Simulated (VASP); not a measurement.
# A VASP study of AlN (r2SCAN + rVV10): structure first, properties next, part 2 of 4

What structure does AlN take at this level, and what are its properties? The start is a computed cell from the Materials Project.

VASP 6.6.1; r2SCAN with rVV10; plane waves and PAW (Al, N).

So far, gap on the k-mesh (eV): step 2 (relaxing cell and atoms (r2SCAN + rVV10)) 3.89. The relaxed cell has a = 4.363 Å (conventional setting).

## (3) Single point with fields (r2SCAN + rVV10)

The relaxed cell gets a fresh self-consistent run, on a basis set for its own volume, to fix the density and to check the remaining stress.

INCAR

```
SYSTEM = AlN
PREC = Accurate
ENCUT = 520
EDIFF = 1E-06
NELM = 100
ISMEAR = 0
SIGMA = 0.05
LREAL = .FALSE.
ALGO = Normal
METAGGA = R2SCAN
LUSE_VDW = .TRUE.
IVDW_NL = 2
BPARAM = 11.95
CPARAM = 0.0093
LASPH = .TRUE.
NBANDS = 10
LORBIT = 11
LWAVE = .FALSE.
LCHARG = .TRUE.
ISIF = 2
LELF = .TRUE.
LVHAR = .TRUE.
```

POSCAR

```
AlN
1.0
    0.0000000000      2.1814649711      2.1814649711
    2.1814649711      0.0000000000      2.1814649711
    2.1814649711      2.1814649711      0.0000000000
Al N
1 1
Direct
    0.0000000000      0.0000000000      0.0000000000
    0.7500000000      0.7500000000      0.7500000000
```

KPOINTS

```
Automatic mesh
0
Gamma
10 10 10
0 0 0
```

PAW data sets: Al and N (PBE family, release 64).

Started as:

```console
$ mpirun -np 2 vasp_std
```

What it wrote:

```text
[banner, memory and clock lines left out]
running    2 mpi-ranks, on    1 nodes
 distrk:  each k-point on    2 cores,    1 groups
 distr:  one band on    1 cores,    2 groups

 POSCAR found type information on POSCAR AlN
 POSCAR found :  2 types and       2 ions
 [... a notice as in an earlier step ...]

 [... a notice as in an earlier step ...]

 LDA part: xc-table for (None), standard interpolation
 POSCAR, INCAR and KPOINTS ok, starting setup
 FFT: planning ... GRIDC
 FFT: planning ... GRID_SOFT
 FFT: planning ... GRID
 WAVECAR not read
 entering main loop
       N       E                     dE             d eps       ncg     rms          rms(c)
Total rVV10 correction in eV:      0.1451662    10.1915993
DAV:   1     0.737857266164E+01    0.73786E+01   -0.40401E+03   948   0.689E+02
DAV:   2    -0.222430141336E+02   -0.29622E+02   -0.28416E+02  1136   0.149E+02
DAV:   3    -0.233060181180E+02   -0.10630E+01   -0.10613E+01  1094   0.282E+01
DAV:   4    -0.233125071815E+02   -0.64891E-02   -0.64887E-02  1084   0.239E+00
DAV:   5    -0.233125903989E+02   -0.83217E-04   -0.83217E-04  1066   0.257E-01    0.886E+00
Total rVV10 correction in eV:      0.1685310    10.1915993
DAV:   6    -0.188687409693E+02    0.44438E+01   -0.89894E+00  1044   0.162E+01    0.362E+00
Total rVV10 correction in eV:      0.1756850    10.1915993
DAV:   7    -0.189754933553E+02   -0.10675E+00   -0.41202E-01  1040   0.476E+00    0.239E+00
Total rVV10 correction in eV:      0.1866681    10.1915993
DAV:   8    -0.189947164587E+02   -0.19223E-01   -0.38712E-02   960   0.196E+00    0.622E-01
Total rVV10 correction in eV:      0.1854328    10.1915993
DAV:   9    -0.189934799481E+02    0.12365E-02   -0.51493E-03  1060   0.493E-01    0.153E-01
Total rVV10 correction in eV:      0.1856495    10.1915993
DAV:  10    -0.189936349996E+02   -0.15505E-03   -0.39282E-04   998   0.152E-01    0.230E-02
Total rVV10 correction in eV:      0.1856102    10.1915993
DAV:  11    -0.189936306135E+02    0.43860E-05   -0.38453E-05  1074   0.392E-02    0.975E-03
Total rVV10 correction in eV:      0.1856291    10.1915993
DAV:  12    -0.189936288783E+02    0.17353E-05   -0.26918E-06   948   0.134E-02    0.201E-03
Total rVV10 correction in eV:      0.1856311    10.1915993
DAV:  13    -0.189936292980E+02   -0.41977E-06   -0.90297E-08   512   0.280E-03
Total rVV10 correction in eV:      0.1856287    10.1915993
Total rVV10 correction in eV:      0.1856306    10.1915993
   1 F= -.18993629E+02 E0= -.18993629E+02  d E =-.205783E-13
```

Elapsed: 24 s, on 2 MPI ranks of Intel Xeon Platinum 8259CL at 2.50GHz (Skylake/Cascade Lake), shared host; peak memory 0.33 GiB; 47 s of CPU time.

OUTCAR, selected parts (step 3):

```text
  LATTYP: Found a face centered cubic cell.
 ALAT       =     4.3629299422

The static configuration has the point symmetry T_d .

 Found     47 irreducible k-points:

   NELECT =       8.0000    total number of electrons

 E-fermi :   5.9544

 k-point     2 :       0.1000    0.0000    0.0000
  band No.  band energies     occupation
      1      -9.9037      2.00000
      2       4.9131      2.00000
      3       5.6663      2.00000
      4       5.6663      2.00000
      5      11.2664      0.00000
      6      18.8720      0.00000
      7      19.3940      0.00000
      8      19.3940      0.00000
      9      23.0261      0.00000
    ...

 k-point     3 :       0.2000    0.0000    0.0000
  band No.  band energies     occupation
      1      -9.4851      2.00000
      2       3.2813      2.00000
      3       5.5360      2.00000
      4       5.5360      2.00000
      5      12.4343      0.00000
      6      18.0762      0.00000
      7      19.2799      0.00000
      8      19.2799      0.00000
      9      22.5341      0.00000
    ...

  Total       -0.0097690     -0.0097690     -0.0097690      0.0000000     -0.0000000      0.0000000
  in kB       -0.7538525     -0.7538525     -0.7538525      0.0000000     -0.0000000      0.0000000
  external PRESSURE =      -0.7538525 kB  Pullay stress =       0.0000000 kB

 POSITION                                       TOTAL-FORCE (eV/Angst)
 -----------------------------------------------------------------------------------
      0.00000      0.00000      0.00000        -0.000000     -0.000000     -0.000000
      3.27220      3.27220      3.27220         0.000000      0.000000      0.000000
 -----------------------------------------------------------------------------------
    total drift:                                0.000001      0.000001      0.000001

  FREE ENERGIE OF THE ION-ELECTRON SYSTEM (eV)
  ---------------------------------------------------
  free  energy   TOTEN  =       -18.9936292980 eV

  energy  without entropy=      -18.9936292980  energy(sigma->0) =      -18.99362930

[... 9 parts as in an earlier step ...]

[... 4 further parts left out ...]
```

Numbers from this step:

| Property | Result |
| --- | --- |
| SCF cycles | 13 |
| pressure | -0.07539 GPa |

Valence electrons inside each PAW sphere by angular momentum. Sphere charges, by row:

| atom | s (e) | p (e) | d (e) | tot (e) |
| --- | --- | --- | --- | --- |
| Al1 | 0.37 | 0.457 | 0 | 0.827 |
| N2 | 1.231 | 2.667 | 0 | 3.898 |

ELF in the ac plane of a cell with a along [110], b along [-110] and c along [001] of the cube at fractional y = 0.000, with atoms of Al and N within 0.2 Å of it. It is the smooth field of the valence electrons, not physical close to the nuclei.

Ten even steps from '0' (0.01) to '9' (0.86), each cell a mean:
```
00134310000344200
00111110001111110
11100011111000011
11000001110000001
00012100000111000
00256520001366310
02589851003799730
14888884126888862
26973796148844983
27985897249966994
06999996038999982
02688862004888840
```
Columns run along a (6.2 Å), rows up along c (4.4 Å), edges of the conventional cell, whose origin can differ from the input's. Atoms in or near the plane, at fractional coordinates: Al at (0.50, 0.00), Al at (0.00, 0.00), N at (0.75, 0.25), N at (0.25, 0.25).

Valence density in the ac plane of a cell with a along [110], b along [-110] and c along [001] of the cube at fractional y = 0.000, with atoms of Al and N within 0.2 Å of it. It is the smooth field of the valence electrons, not physical close to the nuclei.

Ten even steps from '0' (0.0 e/Å³) to '9' (3.7 e/Å³), each cell a mean:
```
00000000000000000
00000000000000000
00000000000000000
00000000000000000
00000000000000000
00000000000000000
00012100000121100
00146410000366200
00379720001599510
01379621001488410
00134310001243210
00011100000011000
```
Columns run along a (6.2 Å), rows up along c (4.4 Å), edges of the conventional cell, whose origin can differ from the input's. Atoms in or near the plane, at fractional coordinates: Al at (0.50, 0.00), Al at (0.00, 0.00), N at (0.75, 0.25), N at (0.25, 0.25).

Electrostatic potential energy in the ac plane of a cell with a along [110], b along [-110] and c along [001] of the cube at fractional y = 0.000, with atoms of Al and N within 0.2 Å of it. With pseudopotentials it is smooth inside the atoms' cores, unlike the true potential.

Ten even steps from '0' (-77 eV) to '9' (5 eV), each cell a mean:
```
03799973016899851
57899987568999985
89999999889999998
99999999999999999
99999999999999999
99999999999999999
99999999999999999
99965799999855899
99844489999644699
78844588788644788
25887885237877873
02799972005899850
```
Columns run along a (6.2 Å; values clipped at the 3rd and 97th percentile), rows up along c (4.4 Å), edges of the conventional cell, whose origin can differ from the input's. Atoms in or near the plane, at fractional coordinates: Al at (0.50, 0.00), Al at (0.00, 0.00), N at (0.75, 0.25), N at (0.25, 0.25).

In this run the pressure is -0.08 GPa, small enough to go on.

## (4) Bands along the symmetry lines (r2SCAN + rVV10)

The mesh alone shows little of the dispersion and can miss band extrema, so KPOINTS_OPT adds a path through the symmetry points after the self-consistent cycle.

Edit INCAR of step 3 so:

```diff
@@ -15,8 +15,6 @@
 LASPH = .TRUE.
-NBANDS = 10
+NBANDS = 16
 LORBIT = 11
 LWAVE = .FALSE.
-LCHARG = .TRUE.
-ISIF = 2
-LELF = .TRUE.
-LVHAR = .TRUE.
+LCHARG = .FALSE.
+KPAR = 2
```

POSCAR is that of step 3.

KPOINTS is that of step 3.

KPOINTS_OPT

```
Line mode
16
Line-mode
Reciprocal
  0.00000000   0.00000000   0.00000000 GAMMA
  0.50000000   0.00000000   0.50000000 X

  0.50000000   0.00000000   0.50000000 X
  0.50000000   0.25000000   0.75000000 W

  0.50000000   0.25000000   0.75000000 W
  0.37500000   0.37500000   0.75000000 K

  0.37500000   0.37500000   0.75000000 K
  0.00000000   0.00000000   0.00000000 GAMMA

  0.00000000   0.00000000   0.00000000 GAMMA
  0.50000000   0.50000000   0.50000000 L

  0.50000000   0.50000000   0.50000000 L
  0.62500000   0.25000000   0.62500000 U

  0.62500000   0.25000000   0.62500000 U
  0.50000000   0.25000000   0.75000000 W

  0.50000000   0.25000000   0.75000000 W
  0.50000000   0.50000000   0.50000000 L

  0.50000000   0.50000000   0.50000000 L
  0.37500000   0.37500000   0.75000000 K

  0.62500000   0.25000000   0.62500000 U
  0.50000000   0.00000000   0.50000000 X
```

Started as:

```console
$ mpirun -np 2 vasp_std
```

What it wrote:

```text
[banner, memory and clock lines left out]
running    2 mpi-ranks, on    1 nodes
 distrk:  each k-point on    1 cores,    2 groups
 distr:  one band on    1 cores,    1 groups

 POSCAR found type information on POSCAR AlN
 POSCAR found :  2 types and       2 ions
 [... a notice as in an earlier step ...]

 [... a notice as in an earlier step ...]

 LDA part: xc-table for (None), standard interpolation
 POSCAR, INCAR and KPOINTS ok, starting setup
 FFT: planning ... GRIDC
 FFT: planning ... GRID_SOFT
 FFT: planning ... GRID
 WAVECAR not read
 entering main loop
       N       E                     dE             d eps       ncg     rms          rms(c)
Total rVV10 correction in eV:      0.1451662    10.1915993
Total rVV10 correction in eV:      0.1451662    10.1915993
DAV:   1     0.681041747150E+01    0.68104E+01   -0.37142E+03  1504   0.428E+02
DAV:   2    -0.225008324115E+02   -0.29311E+02   -0.28267E+02  2056   0.119E+02
DAV:   3    -0.233078673884E+02   -0.80703E+00   -0.80642E+00  1936   0.173E+01
DAV:   4    -0.233125353232E+02   -0.46679E-02   -0.46678E-02  2032   0.143E+00
DAV:   5    -0.233125910785E+02   -0.55755E-04   -0.55755E-04  1912   0.145E-01    0.886E+00
Total rVV10 correction in eV:      0.1685310    10.1915993
Total rVV10 correction in eV:      0.1685310    10.1915993
DAV:   6    -0.188617988595E+02    0.44508E+01   -0.68329E+00  1856   0.101E+01    0.355E+00
Total rVV10 correction in eV:      0.1757699    10.1915993
Total rVV10 correction in eV:      0.1757699    10.1915993
DAV:   7    -0.189781823569E+02   -0.11638E+00   -0.41366E-01  1720   0.353E+00    0.244E+00
Total rVV10 correction in eV:      0.1875984    10.1915993
Total rVV10 correction in eV:      0.1875984    10.1915993
DAV:   8    -0.189972449735E+02   -0.19063E-01   -0.58377E-02  1768   0.145E+00    0.957E-01
Total rVV10 correction in eV:      0.1855946    10.1915993
Total rVV10 correction in eV:      0.1855946    10.1915993
DAV:   9    -0.189934729281E+02    0.37720E-02   -0.11926E-02  2008   0.524E-01    0.203E-01
Total rVV10 correction in eV:      0.1855438    10.1915993
Total rVV10 correction in eV:      0.1855438    10.1915993
DAV:  10    -0.189936216524E+02   -0.14872E-03   -0.72202E-04  1784   0.157E-01    0.186E-02
Total rVV10 correction in eV:      0.1855866    10.1915993
Total rVV10 correction in eV:      0.1855866    10.1915993
DAV:  11    -0.189936316090E+02   -0.99566E-05   -0.70649E-06  2192   0.182E-02    0.153E-02
Total rVV10 correction in eV:      0.1856133    10.1915993
Total rVV10 correction in eV:      0.1856133    10.1915993
DAV:  12    -0.189936306629E+02    0.94607E-06   -0.12036E-06  1464   0.589E-03
Total rVV10 correction in eV:      0.1856216    10.1915993
Total rVV10 correction in eV:      0.1856216    10.1915993
Total rVV10 correction in eV:      0.1856311    10.1915993
Total rVV10 correction in eV:      0.1856311    10.1915993
   1 F= -.18993631E+02 E0= -.18993631E+02  d E =-.657919E-14
 Start KPOINTS_OPT (optional k-point list driver)
k-point batch [1-47\160]
       N       E                     dE             ncg
DAV:   1     0.131718655637E+04   -0.13537E+05     1504
DAV:   2     0.164640259122E+03   -0.11525E+04     2128
DAV:   3     0.136038810922E+03   -0.28601E+02     1888
DAV:   4     0.135828831687E+03   -0.20998E+00     2000
DAV:   5     0.135825731151E+03   -0.31005E-02     1960
DAV:   6     0.135825678034E+03   -0.53117E-04     1968
DAV:   7     0.135825677149E+03   -0.88526E-06     1808
[...]
k-point batch [142-160\160]
       N       E                     dE             ncg
DAV:   1     0.101857317932E+05   -0.65139E+04      616
DAV:   2     0.971933661270E+04   -0.46640E+03      872
DAV:   3     0.970820721967E+04   -0.11129E+02      808
DAV:   4     0.970812380688E+04   -0.83413E-01      768
DAV:   5     0.970812260630E+04   -0.12006E-02      856
DAV:   6     0.970812258680E+04   -0.19500E-04      728
DAV:   7     0.970812258647E+04   -0.33687E-06      808
```

Elapsed: 62 s, on 2 MPI ranks; peak memory 0.43 GiB.

Parts of OUTCAR (step 4):

```text
The static configuration has the point symmetry T_d .

 Found     47 irreducible k-points:

   k-points           NKPTS =     47   k-points in BZ     NKDIM =     47   number of bands    NBANDS=     16

   NELECT =       8.0000    total number of electrons

 E-fermi :   5.9606

 k-point     1 :       0.0000    0.0000    0.0000
  band No.  band energies     occupation
      1     -10.0511      2.00000
      2       5.7187      2.00000
      3       5.7187      2.00000
      4       5.7187      2.00000
      5      10.6050      0.00000
      6      19.2529      0.00000
      7      19.2529      0.00000
      8      19.2529      0.00000
      9      24.2649      0.00000
    ...

 k-point     2 :       0.1000    0.0000    0.0000
  band No.  band energies     occupation
      1      -9.9035      2.00000
      2       4.9133      2.00000
      3       5.6666      2.00000
      4       5.6666      2.00000
      5      11.2664      0.00000
      6      18.8718      0.00000
      7      19.3938      0.00000
      8      19.3938      0.00000
      9      23.0259      0.00000
    ...

  Total       -0.0125692     -0.0125692     -0.0125692     -0.0000000     -0.0000000     -0.0000000
  in kB       -0.9699361     -0.9699361     -0.9699361     -0.0000000     -0.0000000     -0.0000000
  external PRESSURE =      -0.9699361 kB  Pullay stress =       0.0000000 kB

 POSITION                                       TOTAL-FORCE (eV/Angst)
 -----------------------------------------------------------------------------------
      0.00000      0.00000      0.00000         0.000000      0.000000      0.000000
      3.27220      3.27220      3.27220        -0.000000     -0.000000     -0.000000
 -----------------------------------------------------------------------------------
    total drift:                                0.000001      0.000001      0.000001

  FREE ENERGIE OF THE ION-ELECTRON SYSTEM (eV)
  ---------------------------------------------------
  free  energy   TOTEN  =       -18.9936306629 eV

  energy  without entropy=      -18.9936306629  energy(sigma->0) =      -18.99363066

 total charge
# of ion       s       p       d       tot
------------------------------------------
    1        0.370   0.457   0.000   0.827
    2        1.231   2.667   0.000   3.898
--------------------------------------------------
tot          1.601   3.124   0.000   4.724

[... 7 parts as in an earlier step ...]

[... 5 further parts left out ...]
```

Numbers from this step:

```yaml
scf_cycles: 12
bands: 16
fermi_energy: 5.961 eV
pressure: -0.09699 GPa
least_gap_on_mesh_and_path: 3.893 eV
least_direct_gap_on_mesh_and_path: 4.886 eV
```

Electronic bands along the path, in eV, zero at the valence-band top; v1 is the highest filled band, c1 the lowest empty one:

| point | v3 | v2 | v1 | c1 | c2 |
| --- | --- | --- | --- | --- | --- |
| Γ | 0.00 | 0.00 | 0.00 | 4.89 | 13.53 |
| 0.47 of the way | -2.69 | -0.90 | -0.90 | 6.79 | 11.37 |
| X | -4.97 | -1.82 | -1.82 | 3.89 | 9.46 |
| 0.47 of the way | -4.67 | -2.37 | -2.26 | 5.02 | 10.41 |
| W | -3.79 | -3.52 | -2.70 | 6.69 | 12.34 |
| 0.47 of the way | -4.12 | -3.55 | -2.06 | 6.32 | 11.48 |
| K | -4.30 | -3.68 | -1.40 | 5.79 | 11.01 |
| 0.53 of the way | -3.35 | -1.34 | -0.16 | 7.90 | 11.50 |
| Γ | 0.00 | 0.00 | 0.00 | 4.89 | 13.53 |
| 0.47 of the way | -3.02 | -0.23 | -0.23 | 7.06 | 12.09 |
| L | -5.93 | -0.49 | -0.49 | 8.21 | 10.82 |
| 0.47 of the way | -5.45 | -1.85 | -0.81 | 8.10 | 9.87 |
| U | -4.30 | -3.68 | -1.40 | 5.79 | 11.01 |
| 0.53 of the way | -4.12 | -3.55 | -2.06 | 6.32 | 11.48 |
| W | -3.79 | -3.52 | -2.70 | 6.69 | 12.34 |
| 0.53 of the way | -5.29 | -2.09 | -1.04 | 7.98 | 9.95 |
| L | -5.93 | -0.49 | -0.49 | 8.21 | 10.82 |
| 0.47 of the way | -5.45 | -1.85 | -0.81 | 8.10 | 9.87 |
| K | -4.30 | -3.68 | -1.40 | 5.79 | 11.01 |
| jump to U | -4.30 | -3.68 | -1.40 | 5.79 | 11.01 |
| 0.53 of the way | -4.82 | -2.42 | -1.72 | 4.46 | 9.95 |
| X | -4.97 | -1.82 | -1.82 | 3.89 | 9.46 |

Of the projections kept (Al, N), the largest for each band there; the rest of the weight can lie on other orbitals:

| point | v3 | v2 | v1 | c1 | c2 |
| --- | --- | --- | --- | --- | --- |
| Γ | N 0.97 | N 0.97 | N 0.97 | N 0.72 | Al 1.00 |
| X | N 0.66 | N 0.80 | N 0.80 | Al 0.71 | Al 1.00 |
| W | N 0.63 | N 0.81 | N 0.73 | N 0.89 | N 0.95 |
| K | N 0.66 | N 0.72 | N 0.83 | N 0.54 | N 0.56 |
| Γ | N 0.97 | N 0.97 | N 0.97 | N 0.72 | Al 1.00 |
| L | N 0.61 | N 0.90 | N 0.90 | Al 0.61 | N 0.92 |

The electronic bands as a text plot (rows in eV, shown from -5.9 to 9.4 only):

```
    9.1 |                                             +
    8.4 |                  +++           ++++         +++++
    7.8 |                              ++            +     +
    7.1 |   +             +   ++      +      +     ++
    6.5 |  + +       +++ +           +        +  ++         +
    5.9 | +   +     +   +       +   +          ++            +
    5.2 |+     +                 + +                          +
    4.6 |          +              +                            +
    4.0 |       +++                                             +
    3.3 |
    2.7 |
    2.0 |
    1.4 |
    0.8 |
    0.1 |*                    ********
   -0.5 | ***              *** **  *  *******         *****
   -1.1 |  * **          **   * *   *      * ***     ***  ****
   -1.8 |      ****    **    *              *   *   **        ***
   -2.4 |   *      ****     *  *     *           ***       *   *
   -3.1 |    *      **     *  *              *      *       * *
   -3.7 |     *      ******  *        *       ******         *
   -4.3 |      *    *  ******          *      ***  *         **
   -5.0 |       ****                         *      **      *  **
   -5.6 |                               *****         ******
         Γ       X    W  K        Γ      L     U  W     L   K|U X
```

The path finds the gap of the mesh within 0.02 eV, so the mesh comes close to both band edges.

(Part 2 of 4 ends here.)

[Lines on the potential files, build, host, timing and source positions are cut from VASP's logs without a mark.]

[Logs are printed without paths, hosts, clocks, repeated set-up lines and the standing remarks that a program may print on its own settings, such as how far it seeks lower states.]

[Hosts, paths, dates, database ids (printed as entryN), source tags and the programs' standing remarks are cut or masked in the printed files.]

[A measured line is paired with the nearest computed mode of its activity, which favours agreement.]

[In band tables of VASP the shares of atoms and orbitals are scaled to a sum of 1 inside the atoms' spheres.]
